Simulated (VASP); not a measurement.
Input of a VASP 6.6.1 run:

Contents of INCAR:

```
SYSTEM = Ca3PbO
PREC     = Accurate       ! precision mode
ENCUT    = 580            ! plane-wave cutoff, eV
EDIFF    = 1E-6           ! SCF threshold, eV
ISMEAR   = -1             ! smearing method
SIGMA    = 0.05           ! smearing width, eV
LREAL    = .FALSE.        ! projectors in reciprocal space
LASPH    = .TRUE.         ! aspherical terms in the spheres
NELM     = 100            ! most SCF steps
ALGO     = Normal         ! electronic algorithm
ISIF     = 3              ! what is computed and relaxed
LWAVE    = .FALSE.        ! write WAVECAR
LCHARG   = .FALSE.        ! write CHGCAR
GGA      = PE             ! functional
IBRION   = 2              ! ionic algorithm
NSW      = 60             ! ionic steps
EDIFFG   = -0.02          ! ionic threshold
```

KPOINTS

```
Automatic mesh
0
G
  6 6 6
  0 0 0
```

File POSCAR:

```
Ca3PbO
1.0
    4.8470000000      0.0000000000      0.0000000000
    0.0000000000      4.8470000000      0.0000000000
    0.0000000000      0.0000000000      4.8470000000
Pb Ca O
1 3 1
Direct
    0.0000000000      0.0000000000      0.0000000000
    0.5000000000      0.5000000000      0.0000000000
    0.5000000000      0.0000000000      0.5000000000
    0.0000000000      0.5000000000      0.5000000000
    0.5000000000      0.5000000000      0.5000000000
```

Potentials or basis: VASP PAW PBE potentials, release 64 (Pb, Ca_pv, O).

The run is started by

```sh
$ cat potpaw_PBE.64/Pb/POTCAR potpaw_PBE.64/Ca_pv/POTCAR potpaw_PBE.64/O/POTCAR > POTCAR
$ mpirun -np 1 vasp_std > vasp.out
```

(1) Estimate the relaxed volume.

(2) Estimate the space group after relaxing (to 0.05 Å).

Answers

(1) 23.24 Å³/atom.

(2) Pm-3m (No. 221).

Time and hardware: the PBE cell relaxation behind this (5 atoms in its input) took 1.9 min on one MPI rank of Intel Xeon Platinum 8259CL (Skylake/Cascade Lake). The host was shared with other jobs, which can slow a run.
